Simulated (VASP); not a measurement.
# Li2Ca (Fd-3m) in VASP: notebook, part 2 of 2

VASP 6.6.1. Earlier steps stand in the parts before.

## 3. Single point, r2SCAN (27.62 Å³/atom)

This run uses another cell than the first one, of 27.62 Å³/atom.

Input file POSCAR:

```
Li2Ca
1.0
    0.0000000000      4.3597678798      4.3597678798
    4.3597678798      0.0000000000      4.3597678798
    4.3597678798      4.3597678798      0.0000000000
Li Ca
4 2
Direct
    0.1250000000      0.1250000000      0.1250000000
    0.6250000000      0.1250000000      0.1250000000
    0.1250000000      0.1250000000      0.6250000000
    0.1250000000      0.6250000000      0.1250000000
    0.5000000000      0.5000000000      0.5000000000
    0.7500000000      0.7500000000      0.7500000000
```

Input file INCAR.step1:

```
PREC = Accurate ; ENCUT = 520
ISMEAR = 0 ; SIGMA = 0.1
LREAL = F ; LASPH = T
NELM = 60 ; NBANDS = 25
GGA = PE ; ALGO = Normal
EDIFF = 1E-4 ; LWAVE = T
LCHARG = F
```

Input file INCAR.step2:

```
PREC = Accurate ; ENCUT = 520
EDIFF = 1E-6 ; ISMEAR = 0
SIGMA = 0.1 ; LREAL = F
LASPH = T ; NELM = 60
ALGO = Normal ; ISIF = 2
LWAVE = F ; LCHARG = T
METAGGA = R2SCAN ; LMIXTAU = T
LELF = T ; LVHAR = T
NBANDS = 25 ; ISTART = 1
```

Input file KPOINTS:

```
Automatic mesh
0
Gamma
  8 8 8
```

Potentials or basis: VASP PAW PBE potentials, release 64 (Li_sv, Ca_sv).

The run is started by

```console
$ cat potpaw_PBE.64/Li_sv/POTCAR potpaw_PBE.64/Ca_sv/POTCAR > POTCAR
$ cp INCAR.step1 INCAR
$ mpirun -np 1 vasp_std > vasp.out
$ cp INCAR.step2 INCAR
$ mpirun -np 1 vasp_std > vasp.out
```

OUTCAR:

```text
PREC = Accurate
   ENCUT = 520
   EDIFF = 1E-6
   ISMEAR = 0
   LREAL = F
   LASPH = T
   NELM = 60
   ISIF = 2
   METAGGA = R2SCAN
   ISTART = 1

 ion  position               nearest neighbor table
   1  0.125  0.125  0.125-
   2  0.625  0.125  0.125-
   3  0.125  0.125  0.625-
   4  0.125  0.625  0.125-
   5  0.500  0.500  0.500-
   6  0.750  0.750  0.750-

  LATTYP: Found a face centered cubic cell.
 ALAT       =     8.7195357596

  Lattice vectors:

 A1 = (   0.0000000000,   4.3597678798,   4.3597678798)
 A2 = (   4.3597678798,   0.0000000000,   4.3597678798)
 A3 = (   4.3597678798,   4.3597678798,   0.0000000000)

Analysis of symmetry for initial positions (statically):
=====================================================================
 Subroutine PRICEL returns:
 Original cell was already a primitive cell.

 Routine SETGRP: Setting up the symmetry group for a
 face centered cubic supercell.

 Subroutine GETGRP returns: Found 48 space group operations
 (whereof 24 operations were pure point group operations)
 out of a pool of 48 trial point group operations.

The static configuration has the point symmetry T_d .
 The point group associated with its full space group is O_h .

Analysis of symmetry for dynamics (positions and initial velocities):
=====================================================================
 Subroutine PRICEL returns:
 Original cell was already a primitive cell.

 Routine SETGRP: Setting up the symmetry group for a
 face centered cubic supercell.

 Subroutine GETGRP returns: Found 48 space group operations
 (whereof 24 operations were pure point group operations)
 out of a pool of 48 trial point group operations.

The dynamic configuration has the point symmetry T_d .
 The point group associated with its full space group is O_h .

 Subroutine INISYM returns: Found 48 space group operations
 (whereof 24 operations are pure point group operations),
 and found     1 'primitive' translations

----------------------------------------------------------------------------------------

                                     Primitive cell

  volume of cell :     165.7372

  direct lattice vectors                    reciprocal lattice vectors
     0.000000000  4.359767880  4.359767880    -0.114685005  0.114685005  0.114685005
     4.359767880  0.000000000  4.359767880     0.114685005 -0.114685005  0.114685005
     4.359767880  4.359767880  0.000000000     0.114685005  0.114685005 -0.114685005

  length of vectors
     6.165642864  6.165642864  6.165642864     0.198640255  0.198640255  0.198640255

  position of ions in fractional coordinates (direct lattice)
     0.125000000  0.125000000  0.125000000
     0.625000000  0.125000000  0.125000000
     0.125000000  0.125000000  0.625000000
     0.125000000  0.625000000  0.125000000
     0.500000000  0.500000000  0.500000000
     0.750000000  0.750000000  0.750000000

  ion indices of the primitive-cell ions
   primitive index   ion index
                 1           1
                 2           2
                 3           3
                 4           4
                 5           5
                 6           6

----------------------------------------------------------------------------------------

 KPOINTS: Automatic mesh

Automatic generation of k-mesh.
 Grid dimensions read from file:
 generate k-points for:    8    8    8

 Generating k-lattice:

  Cartesian coordinates                     Fractional coordinates (reciprocal lattice)
    -0.014335626  0.014335626  0.014335626     0.125000000  0.000000000  0.000000000
     0.014335626 -0.014335626  0.014335626     0.000000000  0.125000000  0.000000000
     0.014335626  0.014335626 -0.014335626     0.000000000  0.000000000  0.125000000

  Length of vectors
     0.024830032  0.024830032  0.024830032

  Shift w.r.t. Gamma in fractional coordinates (k-lattice)
     0.000000000  0.000000000  0.000000000

 Subroutine IBZKPT returns following result:
 ===========================================

 Found     29 irreducible k-points:

 Following reciprocal coordinates:
            Coordinates               Weight
  0.000000  0.000000  0.000000      1.000000
  0.125000  0.000000  0.000000      8.000000
  0.250000  0.000000  0.000000      8.000000
  0.375000  0.000000  0.000000      8.000000
  0.500000  0.000000  0.000000      4.000000
  0.125000  0.125000  0.000000      6.000000
[... 16 lines left out ...]
  0.500000  0.250000  0.125000     48.000000
 -0.375000  0.250000  0.125000     24.000000
 [... further k-points ...]
   k-points           NKPTS =     29   k-points in BZ     NKDIM =     29   number of bands    NBANDS=     25
   number of dos      NEDOS =    301   number of ions     NIONS =      6
   total plane-waves  NPLWV = 110592
   dimension x,y,z NGX =    48 NGY =   48 NGZ =   48
   dimension x,y,z NGXF=    96 NGYF=   96 NGZF=   96
   ions per type =               4   2
   NGX,Y,Z   is equivalent  to a cutoff of  12.94, 12.94, 12.94 a.u.
   NGXF,Y,Z  is equivalent  to a cutoff of  25.88, 25.88, 25.88 a.u.
 SYSTEM =  unknown system
   PREC   = accura    normal or accurate (medium, high low for compatibility)
   ISTART =      1    job   : 0-new  1-cont  2-samecut
   ICHARG =      0    charge: 1-file 2-atom 10-const
   ISPIN  =      1    spin polarized calculation?
   LNONCOLLINEAR =      F non collinear calculations
   LSORBIT =      F    spin-orbit coupling
   LASPH  =      T    aspherical Exc in radial PAW
   ENCUT  =  520.0 eV  38.22 Ry    6.18 a.u.  11.46 11.46 11.46*2*pi/ulx,y,z
   NELM   =     60;   NELMIN=  2; NELMDL=  0     # of ELM steps
   EDIFF  = 0.1E-05   stopping-criterion for ELM
   LREAL  =      F    real-space projection
   EDIFFG = 0.1E-04   stopping-criterion for IOM
   NSW    =      0    number of steps for IOM
   IBRION =     -1    ionic relax: 0-MD 1-quasi-New 2-CG
   NFREE  =      0    steps in history (QN), initial steepest desc. (CG)
   ISIF   =      2    stress and relaxation
   ISYM   =      2    0-nonsym 1-usesym 2-fastsym
   POTIM  = 0.5000    time-step for ionic-motion
   TEBEG  =    0.0;   TEEND  =   0.0 temperature during run
   PSTRESS=    0.0 pullay stress
   NELECT =      32.0000    total number of electrons
   NUPDOWN=      -1.0000    fix difference up-down
   EMIN   =  10.00;   EMAX   =-10.00  energy-range for DOS
   EFERMI =   0.00;   METHOD = LEGACY
   ISMEAR =     0;   SIGMA  =   0.10  broadening in eV -4-tet -1-fermi 0-gaus
   EFERMI_NEDOS =   21; number of points for ismear=-14 and -15
   IALGO  =     38    algorithm
   IMIX   =      4    mixing-type and parameters
     AMIX     =   0.40;   BMIX     =  1.00
     AMIX_MAG =   1.60;   BMIX_MAG =  1.00
  volume/ion in A,a.u.               =      27.62       186.41
  Fermi-wavevector in a.u.,A,eV,Ry     =   0.946204  1.788066 12.181324  0.895302
  Thomas-Fermi vector in A             =   2.074179
   LORBIT       =      0    0 simple, 1 ext, 2 COOP (PROOUT), +10 PAW based schemes
   METAGGA = R2SCAN    functional components
   LHFCALC =     F    Hartree Fock is set to
   AEXX    =    0.0000 exact exchange contribution
   IVDW    =     0    specifies the selected vdW correction
   LEPSILON=     F    determine dielectric tensor
   LRPA    =     F    only Hartree local field effects (RPA)
 non-spin polarized calculation
 Gauss-broadening in eV      SIGMA  =   0.10
  energy-cutoff  :      520.00
  volume of cell :      165.74
 maximum number of plane-waves:      4520
 NGX is ok and might be reduce to    48
   NGX = 23   NGY = 23   NGZ = 23

 number of electron      31.9999997 magnetization

 Free energy of the ion-electron system (eV)
  ---------------------------------------------------
  ext. energy  EPLUGINS =         0.00000000
  ---------------------------------------------------
  free energy    TOTEN  =       -23.72881441 eV

  energy without entropy =      -23.71145883  energy(sigma->0) =      -23.72013662

 E-fermi :   1.3849     XC(G=0):  -7.8357

 val. band max:        1.3653323793   @ k =   0.1250   0.1250   0.0000
 cond. band min:       1.4055582930   @ k =  -0.2500   0.2500   0.0000
 fundamental gap:      0.0402259137
 Fermi energy:         1.3848866268

 k-point     1 :       0.0000    0.0000    0.0000
  band No.  band energies     occupation
      1     -46.6105      2.00000
      2     -46.5989      2.00000
      3     -46.5989      2.00000
      4     -46.5989      2.00000
      5     -42.5200      2.00000
      6     -42.5051      2.00000
[... 661 lines left out ...]
     24       4.4244      0.00000
     25       4.9647      0.00000

 [... further k-points ...]
[... 5 lines left out ...]
  --------------------------------------------------------------------------------------
  -------------------------------------------------------------------------------------
  Total        0.1685429      0.1685429      0.1685429     -0.0000000     -0.0000000     -0.0000000
  in kB        1.6293000      1.6293000      1.6293000     -0.0000000     -0.0000000     -0.0000000
  external PRESSURE =       1.6293000 kB  Pullay stress =       0.0000000 kB

 VOLUME and BASIS-vectors are now :
 -----------------------------------------------------------------------------
  energy-cutoff  :      520.00
  volume of cell :      165.74
      direct lattice vectors                 reciprocal lattice vectors
     0.000000000  4.359767880  4.359767880    -0.114685005  0.114685005  0.114685005
     4.359767880  0.000000000  4.359767880     0.114685005 -0.114685005  0.114685005
     4.359767880  4.359767880  0.000000000     0.114685005  0.114685005 -0.114685005

 POSITION                                       TOTAL-FORCE (eV/Angst)
 -----------------------------------------------------------------------------------
      1.08994      1.08994      1.08994        -0.000000      0.000000      0.000000
      1.08994      3.26983      3.26983        -0.000000      0.000000      0.000000
      3.26983      3.26983      1.08994        -0.000000      0.000000      0.000000
      3.26983      1.08994      3.26983        -0.000000      0.000000      0.000000
      4.35977      4.35977      4.35977        -0.000000     -0.000000     -0.000000
      6.53965      6.53965      6.53965         0.000000      0.000000      0.000000
 -----------------------------------------------------------------------------------
    total drift:                               -0.000000      0.000000      0.000000

  FREE ENERGIE OF THE ION-ELECTRON SYSTEM (eV)
  ---------------------------------------------------
  free  energy   TOTEN  =       -23.7288144117 eV

  energy  without entropy=      -23.7114588294  energy(sigma->0) =      -23.72013662
```

Run time: 16 min. Hardware: 1 thread of Oxide Virtual Turin-like, shared host; peak memory 0.38 GiB.

Results:

```yaml
Free_energy: -23.7288 eV
Band_gap_on_the_k_mesh: zero (bands 16 and 17 overlap by 0.75 eV)
```

Levels at points of the mesh, in eV from the Fermi level:
```tsv
k point	band 14	band 15	band 16	band 17	band 18	band 19
(0.00, 0.00, 0.00)	0.18	0.18	0.18	0.55	0.59	0.59
(0.50, 0.00, 0.00)	-2.50	0.15	0.15	0.39	0.47	0.47
(0.50, 0.50, 0.00)	-2.24	-0.79	-0.79	-0.40	-0.40	1.93
```

Caveat: the cutoff is under 1.25 times the usual one of these potentials, so pressure, stress and relaxed cells hold a basis-set (Pulay) error; the PAW data sets were made with another functional, which shifts forces and pressure a little.

The gap in the log of VASP goes by the Fermi energy; the results here count the filled bands.